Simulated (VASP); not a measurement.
**KF (Fm-3m): band edges, masses and strain**

Aim: the gap of KF, the masses at its band edges and their response to strain. The start is a cell from a database of measured crystal structures.

Program: VASP 6.6.1. Level of theory: PBE; plane waves and PAW (K_sv, F), in the first sound run; inputs show where later runs differ. Results are calculated unless marked as measured.

## Step 1: Set-up

Symmetry: Fm-3m, No. 225, cubic system. The conventional cell has a = 5.344 Å, b = 5.344 Å, c = 5.344 Å, α = 90.00°, β = 90.00°, γ = 90.00°. Nearest to K lie 6 F at 2.67 Å. Nearest to F lie 6 K at 2.67 Å. Farther neighbours and most contacts between anions are not listed.

## Step 2: Relaxation of the atoms

The cell is kept as given; the atoms are relaxed first, so that no residual force shifts the band edges.

File INCAR:

```
SYSTEM = KF
PREC = Accurate
ENCUT = 520
EDIFF = 1E-06
NELM = 100
ISMEAR = 0
SIGMA = 0.02
LREAL = .FALSE.
ALGO = Normal
GGA = PE
NBANDS = 14
LORBIT = 11
LWAVE = .FALSE.
LCHARG = .FALSE.
KPAR = 4
IBRION = 2
NSW = 40
ISIF = 2
EDIFFG = -0.005
```

File POSCAR:

```
KF
1.0
    0.0000000000      2.6718500000      2.6718500000
    2.6718500000      0.0000000000      2.6718500000
    2.6718500000      2.6718500000      0.0000000000
K F
1 1
Direct
    0.0000000000      0.0000000000      0.0000000000
    0.5000000000      0.5000000000      0.5000000000
```

File KPOINTS:

```
Automatic mesh
0
Gamma
10 10 10
0 0 0
```

PAW data sets: K_sv and F (PBE family, release 64).

The run is started by

```bash
> mpirun -np 4 vasp_std
```

What it wrote:

```text
[banner, memory and clock lines left out]
running    4 mpi-ranks, on    1 nodes
 distrk:  each k-point on    1 cores,    4 groups
 distr:  one band on    1 cores,    1 groups

 POSCAR found type information on POSCAR K F
 POSCAR found :  2 types and       2 ions
 LDA part: xc-table for (Slater+PW92), standard interpolation
 POSCAR, INCAR and KPOINTS ok, starting setup
 FFT: planning ... GRIDC
 FFT: planning ... GRID_SOFT
 FFT: planning ... GRID
 WAVECAR not read
 entering main loop
       N       E                     dE             d eps       ncg     rms          rms(c)
DAV:   1     0.111994537685E+03    0.11199E+03   -0.83917E+03  1324   0.111E+03
DAV:   2    -0.474462291470E+01   -0.11674E+03   -0.10693E+03  1698   0.294E+02
DAV:   3    -0.942326945619E+01   -0.46786E+01   -0.46521E+01  1700   0.535E+01
DAV:   4    -0.955214164637E+01   -0.12887E+00   -0.12885E+00  1730   0.843E+00
DAV:   5    -0.955355724687E+01   -0.14156E-02   -0.14156E-02  1724   0.923E-01    0.633E+00
DAV:   6    -0.832015029722E+01    0.12334E+01   -0.37147E+00  1442   0.158E+01    0.396E+00
DAV:   7    -0.829139206308E+01    0.28758E-01   -0.76761E-02  1570   0.241E+00    0.227E+00
DAV:   8    -0.828789848718E+01    0.34936E-02   -0.53734E-02  1490   0.241E+00    0.204E-01
DAV:   9    -0.828944030968E+01   -0.15418E-02   -0.49078E-03  1628   0.583E-01    0.121E-01
DAV:  10    -0.828992269369E+01   -0.48238E-03   -0.59537E-04  1490   0.208E-01    0.613E-02
DAV:  11    -0.829007433871E+01   -0.15165E-03   -0.16515E-04  1424   0.103E-01    0.182E-02
DAV:  12    -0.829006902839E+01    0.53103E-05   -0.22486E-05  1622   0.416E-02    0.434E-03
DAV:  13    -0.829006946211E+01   -0.43373E-06   -0.39024E-06  1394   0.173E-02
   1 F= -.82900695E+01 E0= -.82900695E+01  d E =-.829007E+01
 curvature:   0.00 expect dE= 0.000E+00 dE for cont linesearch  0.000E+00
 trial: gam= 0.00000 g(F)=  0.506E-59 g(S)=  0.000E+00 ort = 0.000E+00 (trialstep = 0.100E+01)
 search vector abs. value=  0.100E-09
 reached required accuracy - stopping structural energy minimisation
```

The job ended after 8 s (4 MPI ranks of AMD EPYC 7R43, shared host; peak memory 0.55 GiB).

Lines that name or quote the potential files are left out of all logs, and their timing lines are given in words.

OUTCAR, selected parts (step 2):

```text
ion  position               nearest neighbor table
   1  0.000  0.000  0.000-   2 2.67   2 2.67   2 2.67   2 2.67   2 2.67   2 2.67
   2  0.500  0.500  0.500-   1 2.67   1 2.67   1 2.67   1 2.67   1 2.67   1 2.67

  LATTYP: Found a face centered cubic cell.
 ALAT       =     5.3437000000

 Subroutine GETGRP returns: Found 48 space group operations
 (whereof 48 operations were pure point group operations)

The static configuration has the point symmetry O_h .

 Found     47 irreducible k-points:

   k-points           NKPTS =     47   k-points in BZ     NKDIM =     47   number of bands    NBANDS=     14

   dimension x,y,z NGX =    28 NGY =   28 NGZ =   28
   dimension x,y,z NGXF=    56 NGYF=   56 NGZF=   56

   ENCUT  =  520.0 eV  38.22 Ry    6.18 a.u.   7.03  7.03  7.03*2*pi/ulx,y,z

   NELECT =      16.0000    total number of electrons

 k-points in reciprocal lattice and weights: Automatic mesh
   0.00000000  0.00000000  0.00000000       0.001
   0.10000000  0.00000000  0.00000000       0.008
   0.20000000  0.00000000  0.00000000       0.008
   0.30000000  0.00000000  0.00000000       0.008
   0.40000000  0.00000000  0.00000000       0.008
   0.50000000  0.00000000  0.00000000       0.004
   0.10000000  0.10000000  0.00000000       0.006
   0.20000000  0.10000000  0.00000000       0.024
   0.30000000  0.10000000  0.00000000       0.024
[...]
-0.30000000  0.40000000  0.20000000       0.024
  -0.30000000  0.50000000  0.20000000       0.012

 average (electrostatic) potential at core
       1 -36.0916       2 -77.9487

 E-fermi :  -2.6688

 k-point     1 :       0.0000    0.0000    0.0000
  band No.  band energies     occupation
    ...
      4     -12.1929      2.00000
      5     -12.1929      2.00000
      6      -2.8035      2.00000
      7      -2.8035      2.00000
      8      -2.8035      2.00000
      9       3.3613      0.00000
     10       7.8746      0.00000
     11       7.8746      0.00000
     12       7.8746      0.00000
     13       9.5464      0.00000
    ...

 k-point     2 :       0.1000    0.0000    0.0000
  band No.  band energies     occupation
    ...
      4     -12.1965      2.00000
      5     -12.1965      2.00000
      6      -2.8962      2.00000
      7      -2.8379      2.00000
      8      -2.8379      2.00000
      9       3.6430      0.00000
     10       7.7047      0.00000
     11       8.0107      0.00000
     12       8.0107      0.00000
     13       9.6384      0.00000
    ...

 k-point     3 :       0.2000    0.0000    0.0000
  band No.  band energies     occupation
    ...
      4     -12.2058      2.00000
      5     -12.2058      2.00000
      6      -3.1168      2.00000
      7      -2.9266      2.00000
      8      -2.9266      2.00000
      9       4.3944      0.00000
     10       7.3952      0.00000
     11       8.3758      0.00000
     12       8.3758      0.00000
     13       9.9187      0.00000
    ...

  Total        0.3332099      0.3332099      0.3332099      0.0000000      0.0000000      0.0000000
  in kB       13.9946580     13.9946580     13.9946580      0.0000000      0.0000000      0.0000000
  external PRESSURE =      13.9946580 kB  Pullay stress =       0.0000000 kB

  energy-cutoff  :      520.00
  volume of cell :       38.15
      direct lattice vectors                 reciprocal lattice vectors
     0.000000000  2.671850000  2.671850000    -0.187136254  0.187136254  0.187136254
     2.671850000  0.000000000  2.671850000     0.187136254 -0.187136254  0.187136254
     2.671850000  2.671850000  0.000000000     0.187136254  0.187136254 -0.187136254

 POSITION                                       TOTAL-FORCE (eV/Angst)
 -----------------------------------------------------------------------------------
      0.00000      0.00000      0.00000        -0.000000      0.000000      0.000000
      2.67185      2.67185      2.67185         0.000000     -0.000000     -0.000000
 -----------------------------------------------------------------------------------
    total drift:                                0.000000      0.000000      0.000000

  FREE ENERGIE OF THE ION-ELECTRON SYSTEM (eV)
  ---------------------------------------------------
  free  energy   TOTEN  =        -8.2900694621 eV

  energy  without entropy=       -8.2900694621  energy(sigma->0) =       -8.29006946

 reached required accuracy - stopping structural energy minimisation

 total charge
# of ion       s       p       d       tot
------------------------------------------
    1        1.958   5.593   0.033   7.584
    2        1.731   4.353   0.000   6.084
--------------------------------------------------
tot          3.689   9.946   0.033  13.668

[... 3 further parts left out ...]
```

CONTCAR:

```
KF
   1.00000000000000
     0.0000000000000000    2.6718500000000001    2.6718500000000001
     2.6718500000000001    0.0000000000000000    2.6718500000000001
     2.6718500000000001    2.6718500000000001    0.0000000000000000
  K               F
     1     1
Direct
     0.0000000000000000    0.0000000000000000    0.0000000000000000
     0.5000000000000000    0.5000000000000000    0.5000000000000000
```

The gap is read on the k-mesh alone, so it is an upper bound where the band edges lie off the mesh. The run keeps the 48 symmetry operations of its start, so it cannot find a distortion of lower symmetry.

The forces vanish from the start, and no atom moves.

Numbers from this step:

```
SCF cycles                     : 13
electrons                      : 16
bands                          : 14
irreducible k-points           : 47
symmetry operations            : 48
free energy (TOTEN)            : -8.290 eV
Fermi energy                   : -2.669 eV
pressure                       : 1.399 GPa
metallic                       : no
valence top at k               : 0, 0, 0
conduction bottom at k         : 0, 0, 0
least direct gap at k          : 0, 0, 0
gap on the k-mesh              : 6.165 eV
least direct gap on the k-mesh : 6.165 eV
```

## Step 3: Bands on a dense mesh

A dense even mesh and a path are solved together, since either alone can miss a band edge.

Changes to INCAR since step 2:

```diff
@@ -10,3 +10,3 @@
 GGA = PE
-NBANDS = 14
+NBANDS = 20
 LORBIT = 11
@@ -15,5 +15,2 @@
 KPAR = 4
-IBRION = 2
-NSW = 40
 ISIF = 2
-EDIFFG = -0.005
```

POSCAR is that of step 2.

File KPOINTS:

```
Automatic mesh
0
Gamma
12 12 12
0 0 0
```

File KPOINTS_OPT:

```
Line mode
24
Line-mode
Reciprocal
  0.00000000   0.00000000   0.00000000 GAMMA
  0.50000000   0.00000000   0.50000000 X

  0.50000000   0.00000000   0.50000000 X
  0.50000000   0.25000000   0.75000000 W

  0.50000000   0.25000000   0.75000000 W
  0.37500000   0.37500000   0.75000000 K

  0.37500000   0.37500000   0.75000000 K
  0.00000000   0.00000000   0.00000000 GAMMA

  0.00000000   0.00000000   0.00000000 GAMMA
  0.50000000   0.50000000   0.50000000 L

  0.50000000   0.50000000   0.50000000 L
  0.62500000   0.25000000   0.62500000 U

  0.62500000   0.25000000   0.62500000 U
  0.50000000   0.25000000   0.75000000 W

  0.50000000   0.25000000   0.75000000 W
  0.50000000   0.50000000   0.50000000 L

  0.50000000   0.50000000   0.50000000 L
  0.37500000   0.37500000   0.75000000 K

  0.62500000   0.25000000   0.62500000 U
  0.50000000   0.00000000   0.50000000 X
```

The run is started by

```bash
> mpirun -np 4 vasp_std
```

What it wrote:

```text
[... set-up lines as in an earlier step ...]
 entering main loop
       N       E                     dE             d eps       ncg     rms          rms(c)
DAV:   1     0.108966560927E+03    0.10897E+03   -0.79303E+03  2880   0.781E+02
DAV:   2    -0.563579299801E+01   -0.11460E+03   -0.10530E+03  3416   0.231E+02
DAV:   3    -0.945350594221E+01   -0.38177E+01   -0.37945E+01  3904   0.368E+01
DAV:   4    -0.955216119602E+01   -0.98655E-01   -0.98621E-01  3872   0.527E+00
DAV:   5    -0.955357934220E+01   -0.14181E-02   -0.14181E-02  3888   0.508E-01    0.633E+00
DAV:   6    -0.831962291547E+01    0.12340E+01   -0.22715E+00  3084   0.111E+01    0.433E+00
DAV:   7    -0.829201307736E+01    0.27610E-01   -0.71728E-02  3296   0.181E+00    0.215E+00
DAV:   8    -0.828672717945E+01    0.52859E-02   -0.41351E-02  3168   0.157E+00    0.260E-01
DAV:   9    -0.828920077189E+01   -0.24736E-02   -0.30932E-03  3608   0.403E-01    0.125E-01
DAV:  10    -0.829001194168E+01   -0.81117E-03   -0.68490E-04  3136   0.174E-01    0.666E-02
DAV:  11    -0.829007695973E+01   -0.65018E-04   -0.59971E-05  3268   0.657E-02    0.257E-02
DAV:  12    -0.829007954257E+01   -0.25828E-05   -0.61953E-06  3264   0.251E-02    0.341E-03
DAV:  13    -0.829008006646E+01   -0.52389E-06   -0.15617E-06  3248   0.956E-03
   1 F= -.82900801E+01 E0= -.82900801E+01  d E =-.482097E-43
 Start KPOINTS_OPT (optional k-point list driver)
k-point batch [1-72\240]
       N       E                     dE             ncg
DAV:   1    -0.532029811747E+04   -0.42863E+05     2880
DAV:   2    -0.136260608588E+05   -0.83058E+04     3532
DAV:   3    -0.139026785386E+05   -0.27662E+03     3896
DAV:   4    -0.139106647679E+05   -0.79862E+01     3968
DAV:   5    -0.139107203968E+05   -0.55629E-01     3816
DAV:   6    -0.139107216121E+05   -0.12153E-02     4000
DAV:   7    -0.139107216392E+05   -0.27086E-04     3196
DAV:   8    -0.139107216403E+05   -0.11144E-05     2396
DAV:   9    -0.139107216404E+05   -0.49347E-07     2292
[...]
k-point batch [217-240\240]
       N       E                     dE             ncg
DAV:   1     0.252827294684E+05   -0.16767E+05      960
DAV:   2     0.225190995527E+05   -0.27636E+04     1128
DAV:   3     0.224241341101E+05   -0.94965E+02     1332
DAV:   4     0.224218464879E+05   -0.22876E+01     1232
DAV:   5     0.224218154722E+05   -0.31016E-01     1256
DAV:   6     0.224218141580E+05   -0.13142E-02     1224
DAV:   7     0.224218140911E+05   -0.66937E-04     1136
DAV:   8     0.224218140888E+05   -0.22921E-05      792
DAV:   9     0.224218140887E+05   -0.48651E-07      764
```

Wall time 40 s (4 MPI ranks); peak memory 0.76 GiB; 2.6 min of CPU time.

From OUTCAR (step 3):

```text
The static configuration has the point symmetry O_h .

 Found     72 irreducible k-points:

   k-points           NKPTS =     72   k-points in BZ     NKDIM =     72   number of bands    NBANDS=     20

   NELECT =      16.0000    total number of electrons

 E-fermi :  -2.6155

 k-point     1 :       0.0000    0.0000    0.0000
  band No.  band energies     occupation
    ...
      4     -12.1925      2.00000
      5     -12.1925      2.00000
      6      -2.8041      2.00000
      7      -2.8041      2.00000
      8      -2.8041      2.00000
      9       3.3611      0.00000
     10       7.8747      0.00000
     11       7.8747      0.00000
     12       7.8747      0.00000
     13       9.5466      0.00000
    ...

 k-point     2 :       0.0833    0.0000    0.0000
  band No.  band energies     occupation
    ...
      4     -12.1950      2.00000
      5     -12.1950      2.00000
      6      -2.8697      2.00000
      7      -2.8283      2.00000
      8      -2.8283      2.00000
      9       3.5585      0.00000
     10       7.7520      0.00000
     11       7.9700      0.00000
     12       7.9700      0.00000
     13       9.6104      0.00000
    ...

  Total        0.3344235      0.3344235      0.3344235     -0.0000000      0.0000000      0.0000000
  in kB       14.0456272     14.0456272     14.0456272     -0.0000000      0.0000000      0.0000000
  external PRESSURE =      14.0456272 kB  Pullay stress =       0.0000000 kB

 POSITION                                       TOTAL-FORCE (eV/Angst)
 -----------------------------------------------------------------------------------
      0.00000      0.00000      0.00000         0.000000      0.000000      0.000000
      2.67185      2.67185      2.67185        -0.000000     -0.000000     -0.000000
 -----------------------------------------------------------------------------------
    total drift:                                0.000000      0.000000      0.000000

  FREE ENERGIE OF THE ION-ELECTRON SYSTEM (eV)
  ---------------------------------------------------
  free  energy   TOTEN  =        -8.2900800665 eV

  energy  without entropy=       -8.2900800665  energy(sigma->0) =       -8.29008007

[... 7 parts as in an earlier step ...]

[... 6 further parts left out ...]
```

This step gave:

| Quantity | Value |
| --- | --- |
| bands | 20 |
| irreducible k-points | 72 |
| Fermi energy | -2.615 eV |
| pressure | 1.405 GPa |
| least gap on mesh and path | 6.165 eV |
| least direct gap on mesh and path | 6.165 eV |

The electronic bands at the labelled points (eV, zero at the valence-band top; v1 is the highest filled band, c1 the lowest empty one):

```tsv
point	v3	v2	v1	c1	c2	c3	c4
Γ	0.00	0.00	0.00	6.17	10.68	10.68	10.68
0.48 of the way	-0.48	-0.05	-0.05	7.85	9.25	12.03	12.03
X	-0.21	-0.06	-0.06	8.20	10.30	11.81	13.61
0.48 of the way	-0.22	-0.21	-0.09	8.60	10.68	11.10	13.59
W	-0.40	-0.17	-0.17	9.73	9.73	11.20	13.41
0.52 of the way	-0.37	-0.19	-0.17	9.15	10.41	11.12	13.51
K	-0.34	-0.20	-0.20	8.95	10.73	11.07	13.60
0.48 of the way	-0.56	-0.29	-0.09	8.35	9.82	11.72	11.75
Γ	0.00	0.00	0.00	6.17	10.68	10.68	10.68
0.52 of the way	-0.46	-0.19	-0.19	7.79	10.07	11.46	11.46
L	-0.79	-0.35	-0.35	9.07	10.61	12.07	12.07
0.48 of the way	-0.62	-0.30	-0.28	9.29	10.24	11.81	12.49
U	-0.34	-0.20	-0.20	8.95	10.73	11.07	13.60
0.52 of the way	-0.38	-0.19	-0.17	9.19	10.36	11.13	13.50
W	-0.40	-0.17	-0.17	9.73	9.73	11.20	13.41
0.52 of the way	-0.58	-0.28	-0.26	9.38	10.12	11.71	12.66
L	-0.79	-0.35	-0.35	9.07	10.61	12.07	12.07
0.52 of the way	-0.60	-0.30	-0.27	9.31	10.21	11.76	12.56
K	-0.34	-0.20	-0.20	8.95	10.73	11.07	13.60
jump to U	-0.34	-0.20	-0.20	8.95	10.73	11.07	13.60
0.52 of the way	-0.21	-0.13	-0.10	8.40	10.51	11.44	13.62
X	-0.21	-0.06	-0.06	8.20	10.30	11.81	13.61
```

Of the projections kept (K, F), the largest for each band there; the rest of the weight can lie on other orbitals:

```tsv
point	v3	v2	v1	c1	c2	c3	c4
Γ	F 0.99	F 0.99	F 0.99	K 0.70	K 1.00	K 1.00	K 1.00
X	F 0.93	F 0.97	F 0.97	K 1.00	K 0.88	K 0.53	K 1.00
W	F 0.98	F 0.94	F 0.94	K 0.85	K 0.85	K 0.91	K 0.84
K	F 0.96	F 0.93	F 0.97	K 0.89	K 0.76	K 0.88	K 0.93
Γ	F 0.99	F 0.99	F 0.99	K 0.70	K 1.00	K 1.00	K 1.00
L	F 0.97	F 0.98	F 0.98	K 0.62	K 0.85	K 0.90	K 0.90
```

The electronic bands as a text plot (rows in eV, shown from -0.8 to 12.2 only):

```
   11.9 |       +++         +++        ++++++        +++++++    +
   11.4 |  ++      + +++ +++  ++     ++      ++ +++++       ++ +
   10.8 |++        ++   ++     ++++++    ++    +        +    ++
   10.3 | +     +++  + +  +    ++   +++++  ++++ ++   +++ ++++  ++
    9.7 |  ++         +    ++++                   +++
    9.2 |    + +     + ++++++           ++++++++++   +++++++++
    8.7 |     ++   ++                  +                      ++
    8.1 |    +  +++          +                                  +
    7.6 |   +                 +       +
    7.0 |  +                   +     +
    6.5 | +                     ++ ++
    6.0 |+                        +
    5.4 |
    4.9 |
    4.3 |
    3.8 |
    3.3 |
    2.7 |
    2.2 |
    1.6 |
    1.1 |
    0.6 |
    0.0 |******************************      ********       *****
   -0.5 |  ******   ************     **************************
         Γ       X    W  K        Γ      L     U  W     L   K|U X
```

At this level the gap is 6.17 eV.

The path shows a direct gap of 6.17 eV (valence top at Γ, conduction bottom at Γ).

(Part 1 of 8 ends here.)

[Lines on the potential files, build, host, timing and source positions are cut from VASP's logs without a mark.]

[Logs are printed without paths, hosts, clocks, repeated set-up lines and the standing remarks that a program may print on its own settings, such as how far it seeks lower states.]

[Hosts, paths, dates, database ids (printed as entryN), source tags and the programs' standing remarks are cut or masked in the printed files.]

[In band tables of VASP the shares of atoms and orbitals are scaled to a sum of 1 inside the atoms' spheres.]

[Gaps and slopes under strain along one axis are those of the sampled path and mesh points; where strain splits equal valleys, another of them can be the edge.]
